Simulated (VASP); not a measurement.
# BaLiF3 (Pm-3m) in VASP: single point with r2SCAN

Aim: the single point of BaLiF3 with r2SCAN.

All numbers are computed with VASP 6.6.1; they aren't measurements. Logs are shortened: lines on timing, memory, paths and dates and some standing lists are left out, and cuts for length are marked.

## (1) The cell of the first run

The structure is cubic, space group Pm-3m (No. 221). Conventional cell: a = 3.982 Å, b = 3.982 Å, c = 3.982 Å, α = 90.00°, β = 90.00°, γ = 90.00°. Within 3.7 Å of Ba (site symmetry m-3m) lie 12 F at 2.82 Å and 8 Li at 3.45 Å. Li (site symmetry m-3m) has 6 F at 1.99 Å within 2.6 Å. Within 2.6 Å of F (site symmetry 4/mmm) lie 2 Li at 1.99 Å.

## (2) Single point, r2SCAN

POSCAR

```
BaLiF3
1.0
    3.9818955402      0.0000000000      0.0000000000
    0.0000000000      3.9818955402      0.0000000000
    0.0000000000      0.0000000000      3.9818955402
Ba Li F
1 1 3
Direct
    0.0000000000      0.0000000000      0.0000000000
    0.5000000000      0.5000000000      0.5000000000
    0.0000000000      0.5000000000      0.5000000000
    0.5000000000      0.5000000000      0.0000000000
    0.5000000000      0.0000000000      0.5000000000
```

INCAR.step1

```
SYSTEM = BaLiF3
  PREC = Accurate
  ENCUT = 830
  ISMEAR = 0
  SIGMA = 0.02
  LREAL = .FALSE.
  LASPH = .TRUE.
  NELM = 120
  NBANDS = 25
  GGA = PE
  ALGO = Normal
  EDIFF = 1E-5
  LWAVE = .TRUE.
  LCHARG = .FALSE.
  GGA_COMPAT = .FALSE.
```

INCAR.step2

```
SYSTEM = BaLiF3
  PREC = Accurate
  ENCUT = 830
  EDIFF = 1E-6
  ISMEAR = 0
  SIGMA = 0.02
  LREAL = .FALSE.
  LASPH = .TRUE.
  NELM = 120
  ALGO = Normal
  ISIF = 2
  LWAVE = .FALSE.
  LCHARG = .FALSE.
  METAGGA = R2SCAN
  LMIXTAU = .TRUE.
  NBANDS = 25
  ISTART = 1
  GGA_COMPAT = .FALSE.
```

KPOINTS

```
Automatic mesh
0
G
  6 6 6
  0 0 0
```

Potentials or basis: VASP PAW PBE potentials, release 64 (Ba_sv, Li_sv, F).

Run with:

```console
> cat potpaw_PBE.64/Ba_sv/POTCAR potpaw_PBE.64/Li_sv/POTCAR potpaw_PBE.64/F/POTCAR > POTCAR
> cp INCAR.step1 INCAR
> mpirun -np 1 vasp_std > vasp.out
> cp INCAR.step2 INCAR
> mpirun -np 1 vasp_std > vasp.out
```

OUTCAR:

```text
SYSTEM = BaLiF3
   PREC = Accurate
   ENCUT = 830
   EDIFF = 1E-6
   ISMEAR = 0
   LREAL = .FALSE.
   LASPH = .TRUE.
   NELM = 120
   ISIF = 2
   METAGGA = R2SCAN
   ISTART = 1

 ion  position               nearest neighbor table
   1  0.000  0.000  0.000-   3 2.82   4 2.82   5 2.82   3 2.82   5 2.82   3 2.82   4 2.82   3 2.82
                             4 2.82   5 2.82   5 2.82   4 2.82   2 3.45   2 3.45   2 3.45   2 3.45
   2  0.500  0.500  0.500-   3 1.99   4 1.99   5 1.99   4 1.99   5 1.99   3 1.99   1 3.45   1 3.45
                             1 3.45   1 3.45   1 3.45   1 3.45   1 3.45   1 3.45
   3  0.000  0.500  0.500-   2 1.99   2 1.99   1 2.82   1 2.82   1 2.82   1 2.82
   4  0.500  0.500  0.000-   2 1.99   2 1.99   1 2.82   1 2.82   1 2.82   1 2.82
   5  0.500  0.000  0.500-   2 1.99   2 1.99   1 2.82   1 2.82   1 2.82   1 2.82

  LATTYP: Found a simple cubic cell.
 ALAT       =     3.9818955402

  Lattice vectors:

 A1 = (   3.9818955402,   0.0000000000,   0.0000000000)
 A2 = (   0.0000000000,   3.9818955402,   0.0000000000)
 A3 = (   0.0000000000,   0.0000000000,   3.9818955402)

Analysis of symmetry for initial positions (statically):
=====================================================================
 Subroutine PRICEL returns:
 Original cell was already a primitive cell.

 Routine SETGRP: Setting up the symmetry group for a
 simple cubic supercell.

 Subroutine GETGRP returns: Found 48 space group operations
 (whereof 48 operations were pure point group operations)
 out of a pool of 48 trial point group operations.

The static configuration has the point symmetry O_h .

Analysis of symmetry for dynamics (positions and initial velocities):
=====================================================================
 Subroutine PRICEL returns:
 Original cell was already a primitive cell.

 Routine SETGRP: Setting up the symmetry group for a
 simple cubic supercell.

 Subroutine GETGRP returns: Found 48 space group operations
 (whereof 48 operations were pure point group operations)
 out of a pool of 48 trial point group operations.

The dynamic configuration has the point symmetry O_h .

 Subroutine INISYM returns: Found 48 space group operations
 (whereof 48 operations are pure point group operations),
 and found     1 'primitive' translations

----------------------------------------------------------------------------------------

                                     Primitive cell

  volume of cell :      63.1349

  direct lattice vectors                    reciprocal lattice vectors
     3.981895540  0.000000000  0.000000000     0.251136673  0.000000000  0.000000000
     0.000000000  3.981895540  0.000000000     0.000000000  0.251136673  0.000000000
     0.000000000  0.000000000  3.981895540     0.000000000  0.000000000  0.251136673

  length of vectors
     3.981895540  3.981895540  3.981895540     0.251136673  0.251136673  0.251136673

  position of ions in fractional coordinates (direct lattice)
     0.000000000  0.000000000  0.000000000
     0.500000000  0.500000000  0.500000000
     0.000000000  0.500000000  0.500000000
     0.500000000  0.500000000  0.000000000
     0.500000000  0.000000000  0.500000000

  ion indices of the primitive-cell ions
   primitive index   ion index
                 1           1
                 2           2
                 3           3
                 4           4
                 5           5

----------------------------------------------------------------------------------------

 KPOINTS: Automatic mesh

Automatic generation of k-mesh.
 Grid dimensions read from file:
 generate k-points for:    6    6    6

 Generating k-lattice:

  Cartesian coordinates                     Fractional coordinates (reciprocal lattice)
     0.041856112  0.000000000  0.000000000     0.166666667  0.000000000  0.000000000
     0.000000000  0.041856112  0.000000000     0.000000000  0.166666667  0.000000000
     0.000000000  0.000000000  0.041856112     0.000000000  0.000000000  0.166666667

  Length of vectors
     0.041856112  0.041856112  0.041856112

  Shift w.r.t. Gamma in fractional coordinates (k-lattice)
     0.000000000  0.000000000  0.000000000

 Subroutine IBZKPT returns following result:
 ===========================================

 Found     20 irreducible k-points:

 Following reciprocal coordinates:
            Coordinates               Weight
  0.000000  0.000000  0.000000      1.000000
  0.166667  0.000000  0.000000      6.000000
  0.333333  0.000000  0.000000      6.000000
  0.500000  0.000000  0.000000      3.000000
  0.166667  0.166667  0.000000     12.000000
  0.333333  0.166667  0.000000     24.000000
[... 12 lines left out ...]
  0.500000  0.500000  0.333333      6.000000
  0.500000  0.500000  0.500000      1.000000
   k-points           NKPTS =     20   k-points in BZ     NKDIM =     20   number of bands    NBANDS=     25
   number of dos      NEDOS =    301   number of ions     NIONS =      5
   total plane-waves  NPLWV =  64000
   dimension x,y,z NGX =    40 NGY =   40 NGZ =   40
   dimension x,y,z NGXF=    80 NGYF=   80 NGZF=   80
   ions per type =               1   1   3
   NGX,Y,Z   is equivalent  to a cutoff of  16.70, 16.70, 16.70 a.u.
   NGXF,Y,Z  is equivalent  to a cutoff of  33.40, 33.40, 33.40 a.u.
 SYSTEM =  BaLiF3
   PREC   = accura    normal or accurate (medium, high low for compatibility)
   ISTART =      1    job   : 0-new  1-cont  2-samecut
   ICHARG =      0    charge: 1-file 2-atom 10-const
   ISPIN  =      1    spin polarized calculation?
   LNONCOLLINEAR =      F non collinear calculations
   LSORBIT =      F    spin-orbit coupling
   LASPH  =      T    aspherical Exc in radial PAW
   ENCUT  =  830.0 eV  61.00 Ry    7.81 a.u.   9.35  9.35  9.35*2*pi/ulx,y,z
   NELM   =    120;   NELMIN=  2; NELMDL=  0     # of ELM steps
   EDIFF  = 0.1E-05   stopping-criterion for ELM
   LREAL  =      F    real-space projection
   EDIFFG = 0.1E-04   stopping-criterion for IOM
   NSW    =      0    number of steps for IOM
   IBRION =     -1    ionic relax: 0-MD 1-quasi-New 2-CG
   NFREE  =      0    steps in history (QN), initial steepest desc. (CG)
   ISIF   =      2    stress and relaxation
   ISYM   =      2    0-nonsym 1-usesym 2-fastsym
   POTIM  = 0.5000    time-step for ionic-motion
   TEBEG  =    0.0;   TEEND  =   0.0 temperature during run
   PSTRESS=    0.0 pullay stress
   NELECT =      34.0000    total number of electrons
   NUPDOWN=      -1.0000    fix difference up-down
   EMIN   =  10.00;   EMAX   =-10.00  energy-range for DOS
   EFERMI =   0.00;   METHOD = LEGACY
   ISMEAR =     0;   SIGMA  =   0.02  broadening in eV -4-tet -1-fermi 0-gaus
   EFERMI_NEDOS =   21; number of points for ismear=-14 and -15
   IALGO  =     38    algorithm
   IMIX   =      4    mixing-type and parameters
     AMIX     =   0.40;   BMIX     =  1.00
     AMIX_MAG =   1.60;   BMIX_MAG =  1.00
  volume/ion in A,a.u.               =      12.63        85.21
  Fermi-wavevector in a.u.,A,eV,Ry     =   1.331919  2.516963 24.136861  1.774009
  Thomas-Fermi vector in A             =   2.460894
   LORBIT       =      0    0 simple, 1 ext, 2 COOP (PROOUT), +10 PAW based schemes
   METAGGA = R2SCAN    functional components
   LHFCALC =     F    Hartree Fock is set to
   AEXX    =    0.0000 exact exchange contribution
   IVDW    =     0    specifies the selected vdW correction
   LEPSILON=     F    determine dielectric tensor
   LRPA    =     F    only Hartree local field effects (RPA)
 non-spin polarized calculation
 Gauss-broadening in eV      SIGMA  =   0.02
  energy-cutoff  :      830.00
  volume of cell :       63.13
 maximum number of plane-waves:      3451
 NGX is ok and might be reduce to    40
   NGX = 19   NGY = 19   NGZ = 19

 number of electron      34.0000018 magnetization

 Free energy of the ion-electron system (eV)
  ---------------------------------------------------
  ext. energy  EPLUGINS =         0.00000000
  ---------------------------------------------------
  free energy    TOTEN  =       -57.08354748 eV

  energy without entropy =      -57.08354748  energy(sigma->0) =      -57.08354748

 E-fermi :  -0.8990     XC(G=0): -10.7094

 val. band max:       -1.0170913594   @ k =   0.0000   0.0000   0.0000
 cond. band min:       6.3240220107   @ k =   0.0000   0.0000   0.0000
 fundamental gap:      7.3411133701
 Fermi energy:        -0.8989561451

 k-point     1 :       0.0000    0.0000    0.0000
  band No.  band energies     occupation
      1     -42.9600      2.00000
      2     -25.1367      2.00000
      3     -21.7244      2.00000
      4     -21.4297      2.00000
      5     -21.4297      2.00000
      6      -9.6470      2.00000
[... 17 lines left out ...]
     24      17.2708      0.00000
     25      17.2709      0.00000

 k-point     2 :       0.1667    0.0000    0.0000
  band No.  band energies     occupation
      1     -42.9596      2.00000
      2     -25.0911      2.00000
      3     -21.7591      2.00000
      4     -21.4753      2.00000
      5     -21.4265      2.00000
      6      -9.6379      2.00000
[... 17 lines left out ...]
     24      16.4734      0.00000
     25      17.4581      0.00000

 k-point     3 :       0.3333    0.0000    0.0000
  band No.  band energies     occupation
      1     -42.9589      2.00000
      2     -24.9941      2.00000
      3     -21.8573      2.00000
      4     -21.5426      2.00000
      5     -21.4203      2.00000
      6      -9.6201      2.00000
[... 440 lines left out ...]
 k-point    19 :       0.5000    0.5000    0.3333
  band No.  band energies     occupation
      1     -42.9559      2.00000
      2     -24.7638      2.00000
      3     -21.6799      2.00000
      4     -21.6799      2.00000
      5     -21.6633      2.00000
      6     -10.1737      2.00000
[... 17 lines left out ...]
     24      15.6363      0.00000
     25      15.6363      0.00000

 k-point    20 :       0.5000    0.5000    0.5000
  band No.  band energies     occupation
      1     -42.9555      2.00000
      2     -24.7477      2.00000
      3     -21.6706      2.00000
      4     -21.6706      2.00000
      5     -21.6706      2.00000
      6     -10.2555      2.00000
[... 17 lines left out ...]
     24      16.2175      0.00000
     25      16.2175      0.00000

------------------------ aborting loop because EDIFF is reached ----------------------------------------

  FORCE on cell =-STRESS in cart. coord.  units (eV):
  Direction    XX          YY          ZZ          XY          YZ          ZX
  --------------------------------------------------------------------------------------
  -------------------------------------------------------------------------------------
  Total        0.3576228      0.3576228      0.3576228      0.0000000      0.0000000      0.0000000
  in kB        9.0754087      9.0754087      9.0754087      0.0000000      0.0000000      0.0000000
  external PRESSURE =       9.0754087 kB  Pullay stress =       0.0000000 kB

 VOLUME and BASIS-vectors are now :
 -----------------------------------------------------------------------------
  energy-cutoff  :      830.00
  volume of cell :       63.13
      direct lattice vectors                 reciprocal lattice vectors
     3.981895540  0.000000000  0.000000000     0.251136673  0.000000000  0.000000000
     0.000000000  3.981895540  0.000000000     0.000000000  0.251136673  0.000000000
     0.000000000  0.000000000  3.981895540     0.000000000  0.000000000  0.251136673

 POSITION                                       TOTAL-FORCE (eV/Angst)
 -----------------------------------------------------------------------------------
      0.00000      0.00000      0.00000         0.000000      0.000000      0.000000
      1.99095      1.99095      1.99095         0.000000      0.000000      0.000000
      0.00000      1.99095      1.99095         0.000000      0.000000      0.000000
      1.99095      1.99095      0.00000         0.000000      0.000000      0.000000
      1.99095      0.00000      1.99095         0.000000      0.000000      0.000000
 -----------------------------------------------------------------------------------
    total drift:                                0.000000      0.000000     -0.000000

  FREE ENERGIE OF THE ION-ELECTRON SYSTEM (eV)
  ---------------------------------------------------
  free  energy   TOTEN  =       -57.0835474824 eV

  energy  without entropy=      -57.0835474824  energy(sigma->0) =      -57.08354748
```

Run time: 4.2 min. Hardware: 1 thread of Intel Xeon (Emerald Rapids), shared host; peak memory 0.29 GiB.

What came out:

```yaml
Free_energy: -57.0835 eV
Pressure: 0.9 GPa
Band_gap_on_the_k_mesh: 7.34 eV
```

Caveat: the PAW data sets were made with another functional, which shifts forces and pressure a little; spin-orbit coupling is left out, which moves the levels of the heavy elements. A k mesh can miss the band edges.
